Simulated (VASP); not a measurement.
# CsMg3 (Pmm2) in VASP: relaxation of cell and atoms with rev-vdW-DF2

Aim: the relaxation of cell and atoms of CsMg3 with rev-vdW-DF2.

Everything below comes from runs of VASP 6.6.1. Logs are shortened: lines on timing, memory, paths and dates and some standing lists are left out, and cuts for length are marked.

**1. The crystal as given**

It takes space group Pmm2 (No. 25, orthorhombic). Conventional cell: a = 3.753 Å, b = 4.901 Å, c = 8.435 Å, α = 90.00°, β = 90.00°, γ = 90.00°. Cs (site symmetry mm2) is surrounded by 2 Cs at 3.75 Å and 6 Mg at 4.05 to 4.09 Å. Around Mg (site symmetry mm2) lie 6 Mg at 3.15 to 3.17 Å. Mg (site symmetry mm2) is surrounded by 4 Mg at 3.05 to 3.15 Å. Around Mg (site symmetry mm2) lie 6 Mg at 3.05 to 3.17 Å.

The cell comes from a database or a generator and needn't be the stable form of this composition.

**2. Relaxation of cell and atoms, rev-vdW-DF2**

File INCAR:

```
SYSTEM = CsMg3
PREC = Accurate
ENCUT = 600
EDIFF = 1E-7
ISMEAR = -1
SIGMA = 0.05
LREAL = .False.
LASPH = .True.
NELM = 60
ALGO = Normal
ISIF = 3
LWAVE = .False.
LCHARG = .False.
GGA = MK
LUSE_VDW = .True.
AGGAC = 0.0
PARAM1 = 0.1234
PARAM2 = 0.711357
ZAB_VDW = -1.8867
IBRION = 2
NSW = 60
EDIFFG = -0.02
```

File KPOINTS:

```
Automatic mesh
0
Gamma
  5 5 3
  0 0 0
```

File POSCAR:

```
CsMg3
1.0
    3.7526040000      0.0000000000      0.0000000000
    0.0000000000      4.9007570000      0.0000000000
    0.0000000000      0.0000000000      8.4345170000
Cs Mg
1 3
Direct
    0.5000000000      0.0000000000      0.1375930000
    0.5000000000      0.5000000000      0.7490380000
    0.0000000000      0.5000000000      0.4491800000
    0.0000000000      0.0000000000      0.6641890000
```

Potentials or basis: VASP PAW PBE potentials, release 64 (Cs_sv, Mg).

Started as:

```sh
$ cat potpaw_PBE.64/Cs_sv/POTCAR potpaw_PBE.64/Mg/POTCAR > POTCAR
$ mpirun -np 1 vasp_std > vasp.out
```

OUTCAR:

```text
SYSTEM = CsMg3
   PREC = Accurate
   ENCUT = 600
   EDIFF = 1E-7
   ISMEAR = -1
   LREAL = .False.
   LASPH = .True.
   NELM = 60
   ISIF = 3
   GGA = MK
   IBRION = 2
   NSW = 60
   EDIFFG = -0.02

 ion  position               nearest neighbor table
   1  0.500  0.000  0.138-
   2  0.500  0.500  0.749-   3 3.15   3 3.15   4 3.17   4 3.17   4 3.17   4 3.17
   3  0.000  0.500  0.449-   4 3.05   4 3.05   2 3.15   2 3.15
   4  0.000  0.000  0.664-   3 3.05   3 3.05   2 3.17   2 3.17   2 3.17   2 3.17

  LATTYP: Found a simple orthorhombic cell.
 ALAT       =     3.7526040000
 B/A-ratio  =     1.3059616735
 C/A-ratio  =     2.2476437695

  Lattice vectors:

 A1 = (   3.7526040000,   0.0000000000,   0.0000000000)
 A2 = (   0.0000000000,   4.9007570000,   0.0000000000)
 A3 = (   0.0000000000,   0.0000000000,   8.4345170000)

Analysis of symmetry for initial positions (statically):
=====================================================================
 Subroutine PRICEL returns:
 Original cell was already a primitive cell.

 Routine SETGRP: Setting up the symmetry group for a
 simple orthorhombic supercell.

 Subroutine GETGRP returns: Found  4 space group operations
 (whereof  4 operations were pure point group operations)
 out of a pool of  8 trial point group operations.

The static configuration has the point symmetry C_2v.

Analysis of symmetry for dynamics (positions and initial velocities):
=====================================================================
 Subroutine PRICEL returns:
 Original cell was already a primitive cell.

 Routine SETGRP: Setting up the symmetry group for a
 simple orthorhombic supercell.

 Subroutine GETGRP returns: Found  4 space group operations
 (whereof  4 operations were pure point group operations)
 out of a pool of  8 trial point group operations.

The dynamic configuration has the point symmetry C_2v.

 Subroutine INISYM returns: Found  4 space group operations
 (whereof  4 operations are pure point group operations),
 and found     1 'primitive' translations

----------------------------------------------------------------------------------------

                                     Primitive cell

  volume of cell :     155.1158

  direct lattice vectors                    reciprocal lattice vectors
     3.752604000  0.000000000  0.000000000     0.266481622  0.000000000  0.000000000
     0.000000000  4.900757000  0.000000000     0.000000000  0.204050109  0.000000000
     0.000000000  0.000000000  8.434517000     0.000000000  0.000000000  0.118560434

  length of vectors
     3.752604000  4.900757000  8.434517000     0.266481622  0.204050109  0.118560434

  position of ions in fractional coordinates (direct lattice)
     0.500000000  0.000000000  0.137593000
     0.500000000  0.500000000  0.749038000
     0.000000000  0.500000000  0.449180000
     0.000000000  0.000000000  0.664189000

  ion indices of the primitive-cell ions
   primitive index   ion index
                 1           1
                 2           2
                 3           3
                 4           4

----------------------------------------------------------------------------------------

 KPOINTS: Automatic mesh

Automatic generation of k-mesh.
 Grid dimensions read from file:
 generate k-points for:    5    5    3

 Generating k-lattice:

  Cartesian coordinates                     Fractional coordinates (reciprocal lattice)
     0.053296324  0.000000000  0.000000000     0.200000000  0.000000000  0.000000000
     0.000000000  0.040810022  0.000000000     0.000000000  0.200000000  0.000000000
     0.000000000  0.000000000  0.039520145     0.000000000  0.000000000  0.333333333

  Length of vectors
     0.053296324  0.040810022  0.039520145

  Shift w.r.t. Gamma in fractional coordinates (k-lattice)
     0.000000000  0.000000000  0.000000000

 Subroutine IBZKPT returns following result:
 ===========================================

 Found     18 irreducible k-points:

 Following reciprocal coordinates:
            Coordinates               Weight
  0.000000  0.000000  0.000000      1.000000
  0.200000  0.000000  0.000000      2.000000
  0.400000  0.000000  0.000000      2.000000
  0.000000  0.200000  0.000000      2.000000
  0.200000  0.200000  0.000000      4.000000
  0.400000  0.200000  0.000000      4.000000
[... 10 lines left out ...]
  0.200000  0.400000  0.333333      8.000000
  0.400000  0.400000  0.333333      8.000000
   k-points           NKPTS =     18   k-points in BZ     NKDIM =     18   number of bands    NBANDS=     11
   number of dos      NEDOS =    301   number of ions     NIONS =      4
   total plane-waves  NPLWV =  84000
   dimension x,y,z NGX =    30 NGY =   40 NGZ =   70
   dimension x,y,z NGXF=    60 NGYF=   80 NGZF=  140
   ions per type =               1   3
   NGX,Y,Z   is equivalent  to a cutoff of  13.29, 13.57, 13.80 a.u.
   NGXF,Y,Z  is equivalent  to a cutoff of  26.58, 27.14, 27.59 a.u.
 SYSTEM =  CsMg3
   PREC   = accura    normal or accurate (medium, high low for compatibility)
   ISTART =      0    job   : 0-new  1-cont  2-samecut
   ICHARG =      2    charge: 1-file 2-atom 10-const
   ISPIN  =      1    spin polarized calculation?
   LNONCOLLINEAR =      F non collinear calculations
   LSORBIT =      F    spin-orbit coupling
   LASPH  =      T    aspherical Exc in radial PAW
   ENCUT  =  600.0 eV  44.10 Ry    6.64 a.u.   7.49  9.79 16.85*2*pi/ulx,y,z
   NELM   =     60;   NELMIN=  2; NELMDL= -5     # of ELM steps
   EDIFF  = 0.1E-06   stopping-criterion for ELM
   LREAL  =      F    real-space projection
   EDIFFG = -.2E-01   stopping-criterion for IOM
   NSW    =     60    number of steps for IOM
   IBRION =      2    ionic relax: 0-MD 1-quasi-New 2-CG
   NFREE  =      1    steps in history (QN), initial steepest desc. (CG)
   ISIF   =      3    stress and relaxation
   ISYM   =      2    0-nonsym 1-usesym 2-fastsym
   POTIM  = 0.5000    time-step for ionic-motion
   TEBEG  =    0.0;   TEEND  =   0.0 temperature during run
   PSTRESS=    0.0 pullay stress
   NELECT =      15.0000    total number of electrons
   NUPDOWN=      -1.0000    fix difference up-down
   EMIN   =  10.00;   EMAX   =-10.00  energy-range for DOS
   EFERMI =   0.00;   METHOD = LEGACY
   ISMEAR =    -1;   SIGMA  =   0.05  broadening in eV -4-tet -1-fermi 0-gaus
   EFERMI_NEDOS =   21; number of points for ismear=-14 and -15
   IALGO  =     38    algorithm
   IMIX   =      4    mixing-type and parameters
     AMIX     =   0.40;   BMIX     =  1.00
     AMIX_MAG =   1.60;   BMIX_MAG =  1.00
  volume/ion in A,a.u.               =      38.78       261.69
  Fermi-wavevector in a.u.,A,eV,Ry     =   0.751427  1.419990  7.682419  0.564642
  Thomas-Fermi vector in A             =   1.848405
   LORBIT       =      0    0 simple, 1 ext, 2 COOP (PROOUT), +10 PAW based schemes
   GGA     = MK    functional components
   LHFCALC =     F    Hartree Fock is set to
   AEXX    =    0.0000 exact exchange contribution
   IVDW_NL    =     1    kernel type
   BPARAM     = 6.3000
   IVDW    =     0    specifies the selected vdW correction
   LEPSILON=     F    determine dielectric tensor
   LRPA    =     F    only Hartree local field effects (RPA)
 conjugate gradient relaxation of ions
 non-spin polarized calculation
  energy-cutoff  :      600.00
  volume of cell :      155.12
 maximum number of plane-waves:      5208
 NGX is ok and might be reduce to    30
   NGX = 15   NGY = 19   NGZ = 33

--------------------------------------- Ionic step        1  -------------------------------------------

 number of electron      14.9999999 magnetization

 Free energy of the ion-electron system (eV)
  ---------------------------------------------------
  ext. energy  EPLUGINS =         0.00000000
  ---------------------------------------------------
  free energy    TOTEN  =         1.80328599 eV

  energy without entropy =        1.82856198  energy(sigma->0) =        1.81592398

------------------------ aborting loop because EDIFF is reached ----------------------------------------

  FORCE on cell =-STRESS in cart. coord.  units (eV):
  Direction    XX          YY          ZZ          XY          YZ          ZX
  --------------------------------------------------------------------------------------
  -------------------------------------------------------------------------------------
  Total       -1.1540898      0.4045367     -0.2568347      0.0000000      0.0000000      0.0000000
  in kB      -11.9204890      4.1784225     -2.6528224      0.0000000      0.0000000      0.0000000
  external PRESSURE =      -3.4649630 kB  Pullay stress =       0.0000000 kB
[... 99 lines left out ...]
  FREE ENERGIE OF THE ION-ELECTRON SYSTEM (eV)
  ---------------------------------------------------
  free  energy   TOTEN  =         1.7719411235 eV

  energy  without entropy=        1.7967728392  energy(sigma->0) =        1.78435698

Total vdW correction in eV:      4.6929644

[... ionic steps 4 to 10 ...]

--------------------------------------- Ionic step       11  -------------------------------------------

 number of electron      15.0000002 magnetization

------------------------ aborting loop because EDIFF is reached ----------------------------------------

  FORCE on cell =-STRESS in cart. coord.  units (eV):
  Direction    XX          YY          ZZ          XY          YZ          ZX
  --------------------------------------------------------------------------------------
  -------------------------------------------------------------------------------------
  Total       -0.0545315     -0.0110289      0.0389332      0.0000000      0.0000000      0.0000000
  in kB       -0.5923849     -0.1198092      0.4229373      0.0000000      0.0000000      0.0000000
  external PRESSURE =      -0.0964189 kB  Pullay stress =       0.0000000 kB
[... 65 lines left out ...]
Total vdW correction in eV:      4.6730521

--------------------------------------- Ionic step       13  -------------------------------------------

 number of electron      15.0000002 magnetization

 Free energy of the ion-electron system (eV)
  ---------------------------------------------------
  ext. energy  EPLUGINS =         0.00000000
  ---------------------------------------------------
  free energy    TOTEN  =         1.75981640 eV

  energy without entropy =        1.77590899  energy(sigma->0) =        1.76786269

 E-fermi :   1.6604     XC(G=0):  -7.6118

 val. band max:        1.6221786914   @ k =   0.2000   0.4000   0.3333
 cond. band min:       1.7988206854   @ k =   0.2000   0.0000   0.3333
 fundamental gap:      0.1766419940
 Fermi energy:         1.6603933861

 k-point     1 :       0.0000    0.0000    0.0000
  band No.  band energies     occupation
      1     -21.6318      2.00000
      2      -8.4614      2.00000
      3      -8.3759      2.00000
      4      -7.4808      2.00000
      5      -3.7997      2.00000
      6      -0.3946      2.00000
      7       0.5618      2.00000
      8       1.5294      1.86426
      9       2.1761      0.00007
     10       3.3612      0.00000
     11       3.6047      0.00000
[... 267 lines left out ...]
  FREE ENERGIE OF THE ION-ELECTRON SYSTEM (eV)
  ---------------------------------------------------
  free  energy   TOTEN  =         1.7598163967 eV

  energy  without entropy=        1.7759089857  energy(sigma->0) =        1.76786269

Total vdW correction in eV:      4.6683515

 reached required accuracy - stopping structural energy minimisation
```

Run time: 14 min. Hardware: 1 thread of Intel Xeon 6975P-C (Granite Rapids), shared host; peak memory 0.71 GiB.

What came out:

```
Free energy                            : 1.7598 eV
Relaxed volume                         : 36.80 Å³/atom
Relaxed cell                           : a = 3.623 Å, b = 5.111 Å, c = 7.950 Å, α = 90.00°, β = 90.00°, γ = 90.00°
Space group after relaxing (to 0.05 Å) : Pmm2 (No. 25)
Energy gained by relaxing              : 10.9 meV/atom
Ionic steps                            : 13
Pressure after relaxing                : 0.0 GPa
Largest force after relaxing           : 0.014 eV/Å
Band gap on the k mesh                 : none (metal or under the smearing width)
```

Forces on the atoms (eV/Å):
```
Cs   0.000  0.000  0.003
Mg   0.000  0.000  0.013
Mg   0.000  0.000 -0.014
Mg   0.000  0.000 -0.002
```

Step by step:
```
step  energy change (eV)  largest force (eV/Å)  pressure (GPa)  volume (Å³)
   1              0.0000                0.0935           -0.35       155.12
   2             -0.0167                0.0678           -0.25       153.23
   3             -0.0313                0.0596           -0.03       149.67
   4             -0.0314                0.0651            0.00       149.30
   5             -0.0331                0.0552            0.00       149.12
   6             -0.0371                0.0280           -0.02       148.58
   7             -0.0404                0.0728           -0.03       147.42
   8             -0.0405                0.0639           -0.03       147.61
   9             -0.0417                0.0544            0.05       146.95
  10             -0.0417                0.0541            0.05       146.94
  11             -0.0427                0.0382           -0.01       147.49
  12             -0.0429                0.0257           -0.05       147.91
  13             -0.0435                0.0139            0.02       147.19
```

Final structure:
```cif
data_structure
_symmetry_space_group_name_H-M 'P 1'
_symmetry_Int_Tables_number 1
_cell_length_a 3.6228
_cell_length_b 5.1108
_cell_length_c 7.9498
_cell_angle_alpha 90.000
_cell_angle_beta 90.000
_cell_angle_gamma 90.000
_cell_volume 147.19
loop_
_atom_site_label
_atom_site_type_symbol
_atom_site_fract_x
_atom_site_fract_y
_atom_site_fract_z
_atom_site_occupancy
Cs1 Cs 0.50000 0.00000 0.13751 1
Mg1 Mg 0.50000 0.50000 0.75512 1
Mg2 Mg 0.00000 0.50000 0.44609 1
Mg3 Mg 0.00000 0.00000 0.66128 1
```

Levels at points of the mesh, in eV from the Fermi level:
```
           k point  band 4  band 5  band 6  band 7  band 8  band 9  band 10  band 11
(0.00, 0.00, 0.00)   -9.14   -5.46   -2.05   -1.10   -0.13    0.52     1.70     1.94
```

Caveat: the PAW data sets were made with another functional, which shifts forces and pressure a little. The run has no spin-orbit coupling, so splittings on Cs are missing.

**3. The reference run**

An earlier run on the cell as given: functional PBE; potentials or basis VASP PAW PBE potentials, release 64 (Cs_sv, Mg); cutoff 520 eV; k mesh 7 × 6 × 3; occupations fermi-dirac, width 0.05 eV; no spin polarisation.

* Pressure: 0.0 GPa
* Largest force: 0.075 eV/Å
* Band gap on the k mesh: none (metal or under the smearing width)
